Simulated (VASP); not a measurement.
# ErB2 (P6/mmm) in VASP: single point with LDA+U

Aim: the single point of ErB2 with LDA+U.

Everything below comes from runs of VASP 6.6.1. Logs are shortened: lines on timing, memory, paths and dates and some standing lists are left out, and cuts for length are marked.

## 1. The cell of the first run

It takes space group P6/mmm (No. 191, hexagonal). Conventional cell: a = 3.205 Å, b = 3.205 Å, c = 3.878 Å, α = 90.00°, β = 90.00°, γ = 120.00°. Within 3.5 Å of Er (site symmetry 6/mmm) lie 12 B at 2.68 Å and 6 Er at 3.21 Å. B (site symmetry -6m2) has 3 B at 1.85 Å within 2.5 Å.

## 2. Single point, LDA+U, collinear spin, ferromagnetic start

INCAR reads:

```
SYSTEM = ErB2
  PREC = Accurate
  ENCUT = 520
  EDIFF = 1E-6
  ISMEAR = 0
  SIGMA = 0.1
  LREAL = .FALSE.
  LASPH = .TRUE.
  NELM = 150
  ALGO = Normal
  ISIF = 2
  LWAVE = .FALSE.
  LCHARG = .FALSE.
  ISPIN = 2
  MAGMOM = 3 0 0
  LORBIT = 11
  LMAXMIX = 6
  LDAU = .TRUE.
  LDAUTYPE = 2
  LDAUL = 3 -1
  LDAUU = 6 0
  LDAUJ = 0 0
  LDAUPRINT = 1
  GGA = CA
  NBANDS = 25
```

KPOINTS reads:

```
regular mesh
0
G
  12 12 10
  0 0 0
```

POSCAR reads:

```
ErB2
1.0
    3.2053777640      0.0000000000      0.0000000000
   -1.6026888820      2.7759385723      0.0000000000
    0.0000000000      0.0000000000      3.8780688080
Er B
1 2
Direct
    0.0000000000      0.0000000000      0.0000000000
    0.3333333333      0.6666666667      0.5000000000
    0.6666666667      0.3333333333      0.5000000000
```

Potentials or basis: VASP PAW PBE potentials, release 64 (Er, B).

The run is started by

```
cat potpaw_PBE.64/Er/POTCAR potpaw_PBE.64/B/POTCAR > POTCAR
mpirun -np 1 vasp_std > vasp.out
```

OUTCAR:

```text
SYSTEM = ErB2
   PREC = Accurate
   ENCUT = 520
   EDIFF = 1E-6
   ISMEAR = 0
   LREAL = .FALSE.
   LASPH = .TRUE.
   NELM = 150
   ISIF = 2
   ISPIN = 2
   LORBIT = 11
   GGA = CA

 ion  position               nearest neighbor table
   1  0.000  0.000  0.000-   2 2.68   3 2.68   2 2.68   3 2.68   2 2.68   2 2.68   3 2.68   3 2.68
                             3 2.68   3 2.68   2 2.68   2 2.68
   2  0.333  0.667  0.500-   3 1.85   3 1.85   3 1.85   1 2.68   1 2.68   1 2.68   1 2.68   1 2.68
                             1 2.68
   3  0.667  0.333  0.500-   2 1.85   2 1.85   2 1.85   1 2.68   1 2.68   1 2.68   1 2.68   1 2.68
                             1 2.68

  LATTYP: Found a hexagonal cell.
 ALAT       =     3.2053777640
 C/A-ratio  =     1.2098632653

  Lattice vectors:

 A1 = (   3.2053777640,   0.0000000000,   0.0000000000)
 A2 = (  -1.6026888820,   2.7759385723,   0.0000000000)
 A3 = (   0.0000000000,   0.0000000000,   3.8780688080)

Analysis of symmetry for initial positions (statically):
=====================================================================
 Subroutine PRICEL returns:
 Original cell was already a primitive cell.

 Routine SETGRP: Setting up the symmetry group for a
 hexagonal supercell.

 Subroutine GETGRP returns: Found 24 space group operations
 (whereof 24 operations were pure point group operations)
 out of a pool of 24 trial point group operations.

The static configuration has the point symmetry D_6h.

Analysis of symmetry for dynamics (positions and initial velocities):
=====================================================================
 Subroutine PRICEL returns:
 Original cell was already a primitive cell.

 Routine SETGRP: Setting up the symmetry group for a
 hexagonal supercell.

 Subroutine GETGRP returns: Found 24 space group operations
 (whereof 24 operations were pure point group operations)
 out of a pool of 24 trial point group operations.

The dynamic configuration has the point symmetry D_6h.

Analysis of structural, dynamic, and magnetic symmetry:
=====================================================================
 Subroutine PRICEL returns:
 Original cell was already a primitive cell.

 Routine SETGRP: Setting up the symmetry group for a
 hexagonal supercell.

 Subroutine GETGRP returns: Found 24 space group operations
 (whereof 24 operations were pure point group operations)
 out of a pool of 24 trial point group operations.

The overall configuration has the point symmetry D_6h.

 Subroutine INISYM returns: Found 24 space group operations
 (whereof 24 operations are pure point group operations),
 and found     1 'primitive' translations

----------------------------------------------------------------------------------------

                                     Primitive cell

  volume of cell :      34.5068

  direct lattice vectors                    reciprocal lattice vectors
     3.205377764  0.000000000  0.000000000     0.311975709  0.180119259  0.000000000
    -1.602688882  2.775938572  0.000000000     0.000000000  0.360238519  0.000000000
[... 130 lines left out ...]
atom =   1  type =  1  l = 3

 onsite density matrix

spin component  1

  0.9892  0.0000 -0.0000 -0.0000  0.0000  0.0000 -0.0000
  0.0000  0.9881 -0.0000  0.0000  0.0000  0.0000 -0.0000
 -0.0000 -0.0000  0.9889 -0.0000 -0.0000 -0.0000 -0.0000
 -0.0000  0.0000 -0.0000  0.9915  0.0000 -0.0000 -0.0000
  0.0000  0.0000 -0.0000  0.0000  0.9889  0.0000 -0.0000
  0.0000  0.0000 -0.0000 -0.0000  0.0000  0.9881  0.0000
 -0.0000 -0.0000 -0.0000 -0.0000 -0.0000  0.0000  0.9892

spin component  2

  0.0028 -0.0000 -0.0000 -0.0000  0.0000  0.0000  0.0000
 -0.0000  0.7236  0.0000  0.0000  0.0000 -0.0000  0.0000
 -0.0000  0.0000  0.9820  0.0000 -0.0000 -0.0000 -0.0000
 -0.0000  0.0000  0.0000  0.0037 -0.0000 -0.0000  0.0000
  0.0000  0.0000 -0.0000 -0.0000  0.9820  0.0000 -0.0000
  0.0000 -0.0000 -0.0000 -0.0000  0.0000  0.7236 -0.0000
  0.0000  0.0000 -0.0000  0.0000 -0.0000 -0.0000  0.9851

 occupancies and eigenvectors

  o =  0.0028  v =  0.0000  0.0000  0.0000  0.0000  0.0000  0.0000  0.0000  1.0000  0.0000  0.0000 -0.0000 -0.0000 -0.0000 -0.0000      0.0000  0.0000  0.0000  0.0000  0.0000  0.0000  0.0000  0.0000  0.0000  0.0000  0.0000  0.0000  0.0000  0.0000
  o =  0.0037  v =  0.0000  0.0000  0.0000  0.0000  0.0000  0.0000  0.0000  0.0000 -0.0000 -0.0000  1.0000 -0.0000  0.0000  0.0000      0.0000  0.0000  0.0000  0.0000  0.0000  0.0000  0.0000  0.0000  0.0000  0.0000  0.0000  0.0000  0.0000  0.0000
  o =  0.7236  v =  0.0000  0.0000  0.0000  0.0000  0.0000  0.0000  0.0000  0.0000  0.2800 -0.0000 -0.0000  0.0000  0.9600 -0.0000      0.0000  0.0000  0.0000  0.0000  0.0000  0.0000  0.0000  0.0000  0.0000  0.0000  0.0000  0.0000  0.0000  0.0000
  o =  0.7236  v =  0.0000  0.0000  0.0000  0.0000  0.0000  0.0000  0.0000  0.0000 -0.9600  0.0000 -0.0000 -0.0000  0.2800  0.0000      0.0000  0.0000  0.0000  0.0000  0.0000  0.0000  0.0000  0.0000  0.0000  0.0000  0.0000  0.0000  0.0000  0.0000
  o =  0.9820  v =  0.0000  0.0000  0.0000  0.0000  0.0000  0.0000  0.0000  0.0000 -0.0000 -1.0000 -0.0000 -0.0000  0.0000 -0.0000      0.0000  0.0000  0.0000  0.0000  0.0000  0.0000  0.0000  0.0000  0.0000  0.0000  0.0000  0.0000  0.0000  0.0000
  o =  0.9820  v =  0.0000  0.0000  0.0000  0.0000  0.0000  0.0000  0.0000 -0.0000  0.0000  0.0000 -0.0000 -1.0000  0.0000 -0.0000      0.0000  0.0000  0.0000  0.0000  0.0000  0.0000  0.0000  0.0000  0.0000  0.0000  0.0000  0.0000  0.0000  0.0000
  o =  0.9851  v =  0.0000  0.0000  0.0000  0.0000  0.0000  0.0000  0.0000 -0.0000 -0.0000  0.0000 -0.0000  0.0000 -0.0000 -1.0000      0.0000  0.0000  0.0000  0.0000  0.0000  0.0000  0.0000  0.0000  0.0000  0.0000  0.0000  0.0000  0.0000  0.0000
  o =  0.9881  v =  0.0000 -0.9997  0.0000  0.0000 -0.0000  0.0224 -0.0000  0.0000  0.0000  0.0000  0.0000  0.0000  0.0000  0.0000      0.0000  0.0000  0.0000  0.0000  0.0000  0.0000  0.0000  0.0000  0.0000  0.0000  0.0000  0.0000  0.0000  0.0000
  o =  0.9881  v =  0.0000 -0.0224  0.0000 -0.0000  0.0000 -0.9997 -0.0000  0.0000  0.0000  0.0000  0.0000  0.0000  0.0000  0.0000      0.0000  0.0000  0.0000  0.0000  0.0000  0.0000  0.0000  0.0000  0.0000  0.0000  0.0000  0.0000  0.0000  0.0000
  o =  0.9889  v =  0.0000  0.0000  1.0000  0.0000  0.0000 -0.0000  0.0000  0.0000  0.0000  0.0000  0.0000  0.0000  0.0000  0.0000      0.0000  0.0000  0.0000  0.0000  0.0000  0.0000  0.0000  0.0000  0.0000  0.0000  0.0000  0.0000  0.0000  0.0000
  o =  0.9889  v =  0.0000  0.0000  0.0000 -0.0000 -1.0000 -0.0000 -0.0000  0.0000  0.0000  0.0000  0.0000  0.0000  0.0000  0.0000      0.0000  0.0000  0.0000  0.0000  0.0000  0.0000  0.0000  0.0000  0.0000  0.0000  0.0000  0.0000  0.0000  0.0000
  o =  0.9892  v =  0.0000 -0.0000 -0.0000 -0.0000 -0.0000 -0.0000  1.0000  0.0000  0.0000  0.0000  0.0000  0.0000  0.0000  0.0000      0.0000  0.0000  0.0000  0.0000  0.0000  0.0000  0.0000  0.0000  0.0000  0.0000  0.0000  0.0000  0.0000  0.0000
  o =  0.9892  v =  1.0000  0.0000 -0.0000 -0.0000  0.0000  0.0000 -0.0000  0.0000  0.0000  0.0000  0.0000  0.0000  0.0000  0.0000      0.0000  0.0000  0.0000  0.0000  0.0000  0.0000  0.0000  0.0000  0.0000  0.0000  0.0000  0.0000  0.0000  0.0000
  o =  0.9915  v = -0.0000 -0.0000  0.0000 -1.0000  0.0000  0.0000 -0.0000  0.0000  0.0000  0.0000  0.0000  0.0000  0.0000  0.0000      0.0000  0.0000  0.0000  0.0000  0.0000  0.0000  0.0000  0.0000  0.0000  0.0000  0.0000  0.0000  0.0000  0.0000

 number of electron      28.0000008 magnetization       2.6442949

 Free energy of the ion-electron system (eV)
  ---------------------------------------------------
  ext. energy  EPLUGINS =         0.00000000
  ---------------------------------------------------
  free energy    TOTEN  =       -19.70319218 eV

  energy without entropy =      -19.67537554  energy(sigma->0) =      -19.68928386

 E-fermi :   4.1069     XC(G=0): -12.4502

 val. band max:        4.1067194650   @ k =   0.1667   0.0833   0.4000
 cond. band min:       4.1082678199   @ k =   0.3333   0.2500   0.4000
 fundamental gap:      0.0015483549
 Fermi energy:         4.1069382486

 spin component 1

 k-point     1 :       0.0000    0.0000    0.0000
  band No.  band energies     occupation
      1     -43.5605      1.00000
      2     -17.7974      1.00000
      3     -17.4566      1.00000
      4     -17.4566      1.00000
      5      -6.7659      1.00000
      6      -0.5918      1.00000
[... 1337 lines left out ...]
     24      16.6897      0.00000
     25      17.4240      0.00000

 [... further k-points ...]

------------------------ aborting loop because EDIFF is reached ----------------------------------------

  FORCE on cell =-STRESS in cart. coord.  units (eV):
  Direction    XX          YY          ZZ          XY          YZ          ZX
  --------------------------------------------------------------------------------------
  -------------------------------------------------------------------------------------
  Total        0.1181923      0.1181923     -0.6518304      0.0000000      0.0000000      0.0000000
  in kB        5.4877601      5.4877601    -30.2649957      0.0000000      0.0000000      0.0000000
  external PRESSURE =      -6.4298252 kB  Pullay stress =       0.0000000 kB

 VOLUME and BASIS-vectors are now :
 -----------------------------------------------------------------------------
  energy-cutoff  :      520.00
  volume of cell :       34.51
      direct lattice vectors                 reciprocal lattice vectors
     3.205377764  0.000000000  0.000000000     0.311975709  0.180119259  0.000000000
    -1.602688882  2.775938572  0.000000000     0.000000000  0.360238519  0.000000000
     0.000000000  0.000000000  3.878068808     0.000000000  0.000000000  0.257860304

 POSITION                                       TOTAL-FORCE (eV/Angst)
 -----------------------------------------------------------------------------------
      0.00000      0.00000      0.00000        -0.000000      0.000000      0.000000
     -0.00000      1.85063      1.93903        -0.000000      0.000000      0.000000
      1.60269      0.92531      1.93903         0.000000     -0.000000      0.000000
 -----------------------------------------------------------------------------------
    total drift:                               -0.000000      0.000000     -0.000000

  FREE ENERGIE OF THE ION-ELECTRON SYSTEM (eV)
  ---------------------------------------------------
  free  energy   TOTEN  =       -19.7031921849 eV

  energy  without entropy=      -19.6753755413  energy(sigma->0) =      -19.68928386

 total charge

# of ion       s       p       d       f       tot
--------------------------------------------------
    1        2.090   5.843   0.567  11.317  19.816
    2        0.663   1.172   0.000   0.000   1.834
    3        0.663   1.172   0.000   0.000   1.834
--------------------------------------------------
tot          3.415   8.186   0.567  11.317  23.485

 magnetization (x)

# of ion       s       p       d       f       tot
--------------------------------------------------
    1        0.001  -0.012   0.040   2.520   2.550
    2       -0.001   0.012   0.000   0.000   0.012
    3       -0.001   0.012   0.000   0.000   0.012
--------------------------------------------------
tot         -0.000   0.013   0.040   2.520   2.573
```

Wall time 7 min (1 thread of AMD EPYC 7R13 (Zen 3), shared host); peak memory 0.25 GiB.

Results:

```yaml
Free_energy: -19.7032 eV
Pressure: -0.6 GPa
Net_moment: 2.64 μB per cell
Site_moments: Er +2.55; B +0.01 μB
Valence_electrons_inside_the_program's_atomic_spheres: Er 19.82; B 1.83
```

Stress tensor (GPa, compression positive):
```
 0.55  0.00  0.00
 0.00  0.55  0.00
 0.00  0.00 -3.03
```

Levels at points of the mesh, in eV from the Fermi level:
Spin up:
```tsv
k point	band 12	band 13	band 14	band 15	band 16	band 17	band 18	band 19
(0.00, 0.00, 0.00)	-3.30	-1.03	-0.72	-0.33	-0.33	5.98	5.98	6.61
(0.50, 0.00, 0.00)	-3.47	-3.22	-2.19	-1.12	-0.28	3.41	5.60	6.87
(0.00, 0.00, 0.50)	-3.25	-3.25	0.76	0.76	3.27	3.65	3.65	3.65
(0.50, 0.00, 0.50)	-3.37	-3.27	-2.37	-2.10	-0.07	5.60	5.80	8.05
```
Spin down:
```tsv
k point	band 9	band 10	band 11	band 12	band 13	band 14	band 15	band 16	band 17	band 18
(0.00, 0.00, 0.00)	-1.12	-0.50	-0.25	-0.25	-0.19	-0.19	3.27	4.47	6.25	6.25
(0.50, 0.00, 0.00)	-2.11	-1.79	-0.73	-0.45	-0.09	-0.06	3.59	3.99	4.59	5.82
(0.00, 0.00, 0.50)	-1.77	-0.66	-0.66	1.24	1.24	3.26	3.52	3.78	3.78	3.92
(0.50, 0.00, 0.50)	-1.95	-1.93	-1.79	-0.17	-0.07	0.09	4.06	4.11	6.08	6.11
```

Eigenvalues of the final occupation matrices:
```csv
site,spin,trace,eigenvalues
site 1 f,1,6.92,0.99 0.99 0.99 0.99 0.99 0.99 0.99
site 1 f,2,4.40,0.00 0.00 0.72 0.72 0.98 0.98 0.99
```

Caveat: the magnetic or orbital state may not be the lowest; the PAW data sets were made with another functional, which shifts forces and pressure a little; spin-orbit coupling is left out, which moves the levels of the heavy elements. The state reached can hang on the start; a lower one may exist.
